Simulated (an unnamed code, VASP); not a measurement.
# Cross-check of BAs between VASP and the unnamed code, part 2 of 2

Aim: how closely do two programs agree when they are given the same cell, functional and k mesh? The cell is taken from a series of runs on this material, whose earlier steps may have relaxed, scaled, displaced or heated it; both programs get it as it stands.

VASP 6.6.1 and the unnamed code.

So far: The starting structure; VASP: zone-centre phonons, PBE.

## (3) the unnamed code: zone-centre phonons, PBE

Level of this step: the unnamed code beside VASP: Kohn-Sham DFT, plane waves, PBE (unnamed code).

The unnamed code runs on its PAW soft_1 files.

The same cell, functional and mesh now go to the unnamed code, which takes its cutoff from its data sets.

File input.yaml:

```yaml
crystal:
  lattice:
    - [0.0, 2.308477451, 2.450496541]
    - [2.308477451, 0.0, 2.450496541]
    - [2.308477451, 2.308477451, 0.0]
  atoms:
    - { symbol: B, position: [0.0, 0.0, 0.0] }
    - { symbol: As, position: [0.75, 0.75, 0.75] }
kpoints:
  mp_grid: { grid: [12, 12, 12] }
hamiltonian:
  xc: pbe
  pseudopotentials: { kind: paw, paw: { folder: soft_1 } }
scf:
  occupations: { method: fixed }
output:
  eigenvalues: true
phonons:
  method: dfpt
  dielectric: true
  rigid_motions: translations
```

Command:

```console
$ dft run input.yaml --threads 4 --pin off --max-ram 10240MiB --backend cpu --events-out ev --progress --plain --runs-dir out
```

Numbers of over 12 decimals in the logs are rounded to 6 here.

The program printed:

```text
Engine: dft, aarch64-unknown-linux-gnu
Pseudopotentials: kind: paw
Pseudopotential: B, paw, valence charge 3, recommended cutoff 420 eV (normal), soft_1/B.paw
Pseudopotential: As, paw, valence charge 15, recommended cutoff 420 eV (normal), soft_1/As.paw
Functional definition: PBE
  parameter kappa = 0.804
  parameter beta = 0.066725
  exchange = pbe_x(kappa = kappa, mu = beta*pi^2/3)
  correlation = pbe_c(beta = beta)
Crystal: 2 atoms, lattice volume = 26.118 Å³
Basis set: ecut = 420 eV, 533 PW (Γ), exchange–correlation on 48×48×48 points (8 copies of the dense FFT grid, shifted against one another)
Bands: 13, of which v1, the nominal top of the filled ones, is band 9 counted from 1 (8 counted from 0)
Symmetry: 8 space group operations
k-points: 868 of 1728 (irreducible under 1 space group operation, time reversal used)
Non-local potential: B, projectors of the file, l = 0: 2, l = 1: 2, l = 2: 1
Non-local potential: As, projectors of the file, l = 0: 2, l = 1: 2, l = 2: 3, l = 3: 1
PAW form: soft (Blöchl's): semilocal exchange-correlation on the pseudo side does not see the compensation charge
PAW one-centre angular grid: B, 110 points (default); XC on 64 Gauss nodes
PAW one-centre angular grid: As, 590 points (default); XC on 64 Gauss nodes
Initial density: superposition of atomic densities (chi_scale 0.1, normalization cell, long waves kept (reshape's long-wave potential 0.00 eV rms))
Initial wavefunctions: pseudopotential atomic-orbital guess
Functional: x = pbe(κ = 0.804, μ = 0.219515), c = pbe(β = 0.066725)
SCF iter   1: F=—  HF=-5012.732216 eV  |F-HF|=—  |Δ(HF+E_count)|=         —  Δρ=8.36e-2  dr2=2.35e0  ethr=3.10e-3  ⟨swp⟩=4.3  Hψ=57482  notcnv=0  defer=1266
preconditioner: auto → none  [insulator: Δε(μ)=1.317 eV  Ē_g=12.781 eV  n_scr=10 (ndim 8)  ℏωp=20.6 eV  f_vac=0.000  ε∞_Penn≈3.6]
SCF iter   2: F=—  HF=-5012.050787 eV  |F-HF|=—  |Δ(HF+E_count)|=   6.81e-1  Δρ=2.63e-2  dr2=1.52e-1  ethr=3.10e-3  ⟨swp⟩=2.5  Hψ=24698  notcnv=0  defer=1507
SCF iter   3: F=—  HF=-5012.021443 eV  |F-HF|=—  |Δ(HF+E_count)|=   2.93e-2  Δρ=1.14e-2  dr2=2.24e-2  ethr=8.47e-4  ⟨swp⟩=2.8  Hψ=19890  notcnv=0  defer=1714
SCF iter   4: F=—  HF=-5012.021541 eV  |F-HF|=—  |Δ(HF+E_count)|=   9.84e-5  Δρ=4.83e-3  dr2=4.79e-3  ethr=1.24e-4  ⟨swp⟩=2.9  Hψ=17640  notcnv=0  defer=1726
SCF iter   5: F=—  HF=-5012.020687 eV  |F-HF|=—  |Δ(HF+E_count)|=   8.54e-4  Δρ=1.12e-3  dr2=2.46e-4  ethr=2.66e-5  ⟨swp⟩=3.0  Hψ=20831  notcnv=0  defer=1734
SCF iter   6: F=—  HF=-5012.020698 eV  |F-HF|=—  |Δ(HF+E_count)|=   1.05e-5  Δρ=1.40e-4  dr2=3.68e-6  ethr=1.37e-6  ⟨swp⟩=3.0  Hψ=20832  notcnv=0  defer=1734
SCF iter   7: F=—  HF=-5012.020700 eV  |F-HF|=—  |Δ(HF+E_count)|=   2.32e-6  Δρ=8.06e-6  dr2=1.28e-8  ethr=2.04e-8  ⟨swp⟩=2.0  Hψ=14756  notcnv=0
SCF iter   8: F=—  HF=-5012.020700 eV  |F-HF|=—  |Δ(HF+E_count)|=   1.19e-7  Δρ=5.09e-7  dr2=5.84e-11  ethr=1.00e-12  ⟨swp⟩=5.8  Hψ=73598  notcnv=0
SCF iter   9: F=-5012.020700 eV  HF=-5012.020700 eV  |F-HF|=4.55e-12  |Δ(HF+E_count)|=  1.36e-11  Δρ=7.70e-8  dr2=1.16e-12  ethr=1.00e-12  ⟨swp⟩=6.0  Hψ=49247  notcnv=0
SCF 1 converged in 9 iterations: F = -5012.020700 eV  dr2 = 1.16e-12
  greatest PAW one-centre occupation: 0.999 electrons in one spin orbital (limit 2), on the As atom at site 1 (counted from 0), in its partial waves of l = 2
NSCF: frozen V_eff on 66 k-points
DFPT response loops at Γ: preconditioner auto → none (the input reference at scf.mixing.eps_inf says where Resta's filter doesn't serve); β = 0.50; Broyden in place of MSR1
── the response to a field inside a basis, on 12×12×12 k-points: an SCF that follows is theirs, and a resumed run solves both again ──
Bands: 10, of which v1, the nominal top of the filled ones, is band 9 counted from 1 (8 counted from 0)
k-points: 468 of 1728 (irreducible under 2 space group operations, time reversal used)
Initial density: handed on by an earlier stage of this run
Initial wavefunctions: pseudopotential atomic-orbital guess (no wavefunctions were taken with the density)
Eigensolver: Dense (468 Hₖ)
SCF iter   1: F=—  HF=-5012.020357 eV  |F-HF|=—  |Δ(HF+E_count)|=         —  Δρ=1.29e-4  dr2=9.63e-7  ethr=1.00e-1
preconditioner: auto → none  [insulator: Δε(μ)=0.838 eV  Ē_g=9.892 eV  n_scr=10 (ndim 8)  ℏωp=20.6 eV  f_vac=0.000  ε∞_Penn≈5.3]
SCF iter   2: F=—  HF=-5012.020358 eV  |F-HF|=—  |Δ(HF+E_count)|=   1.18e-6  Δρ=6.94e-5  dr2=3.17e-7  ethr=5.35e-9
SCF iter   3: F=-5012.020359 eV  HF=-5012.020359 eV  |F-HF|=2.21e-8  |Δ(HF+E_count)|=   4.93e-7  Δρ=1.33e-5  dr2=2.58e-8  ethr=1.76e-9
SCF 1 converged in 3 iterations: F = -5012.020359 eV  dr2 = 2.58e-8
DFPT response loops at Γ: mixed as the last ones told, above
SCF converged after 9 iterations
Free energy (F): -5012.020700 eV
Harris-Foulkes:  -5012.020700 eV  (|F-HF|=4.55e-12)
Internal energy: -5012.020700 eV  (E = F + TS)
E sigma→0 (E₀):  -5012.020700 eV
Fermi energy:    11.588985 eV
--- Per-component energies (eV) ---
  E_band       = -207.886759
  E_kinetic    = 148.805018
  E_local      = -1916.027497  (includes V_loc(G=0)·N_el)
  E_nonlocal   = -384.175743
  E_hartree    = 1086.619321
  E_xc         = -104.062830
  E_vxc        = -113.573945  (∫ρ·V_xc dr)
  E_paw        = -2092.438987  (= ΣΔE_a)
  E_vpaw       = -116.153208  (= ΣTr[D̂ρ^β])
  E_aug_tail   = -0.000002  (compensation charges beyond the density's cutoff)
  E_ewald      = -1750.739981
  E_smearing   = -0.000000  (= −TS)
  E_closure    = -0.000000  (closes the sum)
  Σ components = -5012.020700   (vs F -5012.020700, Δ=0.00e0)
--- Band table (eV; the first three rows and the last of 868) ---
  k-point 0: bands = [... 5 lower, -4.4180, 10.9518, 11.5890, 11.5890, 14.6063, 14.6063, 14.9879, 16.5404]
  k-point 1: bands = [... 5 lower, -4.2992, 10.2350, 11.0118, 11.3711, 14.7645, 14.9187, 15.3037, 17.1136]
  k-point 2: bands = [... 5 lower, -3.9463, 8.3417, 10.4240, 10.9229, 14.7246, 15.5861, 15.8201, 18.3844]
  k-point 867: bands = [... 5 lower, -1.3858, 2.2877, 9.1035, 9.8718, 14.0637, 16.2264, 16.4910, 20.3830]
--- Phonons (Γ-DFPT): 4 representative perturbations + reference, on 868 of 1728 k-points (Σ response iterations 12) ---
  k mesh reduced under 1 symmetry operation, with k and −k counted as one. Each operation leaves every solved perturbation unchanged. A smaller set is not considered because the run solves the response to a homogeneous field
  ASR residual: 5.612e-5 → 0.000e0 eV/Å²; symmetrization residual: 1.023e-6 eV/Å²
  ASR residual per site (eV/Å²): 5.61e-5 5.24e-6
  Γ frequencies (cm⁻¹): 0.00 0.00 0.00 717.42 717.42 717.91
  ε∞ (high-frequency dielectric tensor):
        9.351690     0.000000     0.000000
        0.000000     9.351690     0.000000
        0.000000     0.000000    10.434724
  ε⁰ (static dielectric tensor: ions relaxed, cell fixed):
        9.510007     0.000000     0.000000
        0.000000     9.510007     0.000000
        0.000000     0.000000    10.556079
  ε⁰ − ε∞ (ionic part):
        0.158317    -0.000000     0.000000
       -0.000000     0.158317     0.000000
        0.000000     0.000000     0.121355
  softest optical mode at Γ: 717.42 cm⁻¹; the repairs (sum rule, projections) moved no ω² at Γ by more than (1.25 cm⁻¹)²
  Born effective charges Z* (e; rows j = field, columns β = displacement):
    site 0:
        -0.63920    0.00000    0.00000
         0.00000   -0.63920   -0.00000
        -0.00000   -0.00000   -0.56002
    site 1:
         0.63920   -0.00000   -0.00000
         0.00000    0.63920    0.00000
         0.00000    0.00000    0.56002
  Z* charge neutrality: 5.609e-4 e pre-enforcement
  solved inside a basis spanned on kpoints, on 12×12×12 k-points, its susceptibility summed on 16×16×16: ε∞ is read to err by 2.9e-2, Z* by 1.6e-2 e (field_mesh: kpoints solves on kpoints); Z* is corrected for what the basis lacks
  optical modes at Γ without the LO–TO term, one row a degenerate level:
      ω (cm⁻¹)  modes    IR ((D/Å)²/amu)
        717.42      2             1.9956
        717.91      1             0.7659
  optical modes at Γ + LO–TO along q̂ = [1.0000, 0.0000, 0.0000]:
      ω (cm⁻¹)  modes    IR ((D/Å)²/amu)
        717.42      1             0.9978
        717.91      1             0.7659
        723.47      1             0.9978
  optical modes at Γ + LO–TO along q̂ = [0.0000, 1.0000, 0.0000]:
      ω (cm⁻¹)  modes    IR ((D/Å)²/amu)
        717.42      1             0.9978
        717.91      1             0.7659
        723.47      1             0.9978
  optical modes at Γ + LO–TO along q̂ = [0.0000, 0.0000, 1.0000]:
      ω (cm⁻¹)  modes    IR ((D/Å)²/amu)
        717.42      2             1.9956
        722.07      1             0.7659
```

It took 61 s on 4 threads of Arm Neoverse V2, shared host; peak memory 1.4 GiB.

The column dr2 measures how far the density is from self-consistency, as an energy; F and HF (Harris–Foulkes) agree once it is small.

## (4) Comparison

Known differences besides the potentials themselves: fixed occupations in the unnamed code, narrow Gaussian smearing in VASP; VASP's response is taken on the typed mesh, the unnamed code refines its own for the field response alone; the data sets hold 18 valence electrons in the unnamed code (on its PAW soft_1 files) and 8 in VASP; the cutoff is 420 eV in the unnamed code and 500 eV in VASP. Total energies have different zeros and are not compared.

Both answers:

```tsv
quantity	unnamed code	VASP	difference
ε∞ xx	9.35	9.37	-0.16 %
ε∞ yy	9.35	9.37	-0.16 %
ε∞ zz	10.43	10.44	-0.06 %
Born charge of B1 (mean of the diagonal) (e)	-0.61	-0.65	+0.03
Born charge of As2 (mean of the diagonal) (e)	0.61	0.65	-0.03
optical mode 1 to 2 (cm⁻¹)	717.4	722.3	-0.68 %
optical mode 3 (cm⁻¹)	717.9	723.6	-0.78 %
```

Modes are paired by rising frequency, not by their patterns, so a pair may set unlike modes beside each other; they are those without the splitting of longitudinal modes.

## (5) Summary of results

* r.m.s. difference of the optical zone-centre modes, each program's sorted by frequency (zone-centre phonons, PBE): 5.2 cm⁻¹
* difference in optical mode 3 (zone-centre phonons, PBE): -0.8 %

In words: The r.m.s. difference of the optical zone-centre modes, each program's sorted by frequency is 5.2 cm⁻¹ (zone-centre phonons, PBE). The data sets hold unlike numbers of valence electrons (18 in the unnamed code and 8 in VASP), so part of the differences may come from the potentials. Among the rows given in per cent, the largest difference of the zone-centre phonons, PBE pair is in optical mode 3, -0.8 %. Such differences can come from data sets, numerical settings and the points named under the comparisons, not from the functional's error against experiment.

[Lines on the potential files, build, host, timing and source positions are cut from VASP's logs without a mark.]

[Logs are printed without paths, hosts, clocks, repeated set-up lines and the standing remarks that a program may print on its own settings, such as how far it seeks lower states.]

[Hosts, paths, dates, database ids (printed as entryN), source tags and the programs' standing remarks are cut or masked in the printed files.]

[VASP runs that did not converge can be left out without a line of their own.]
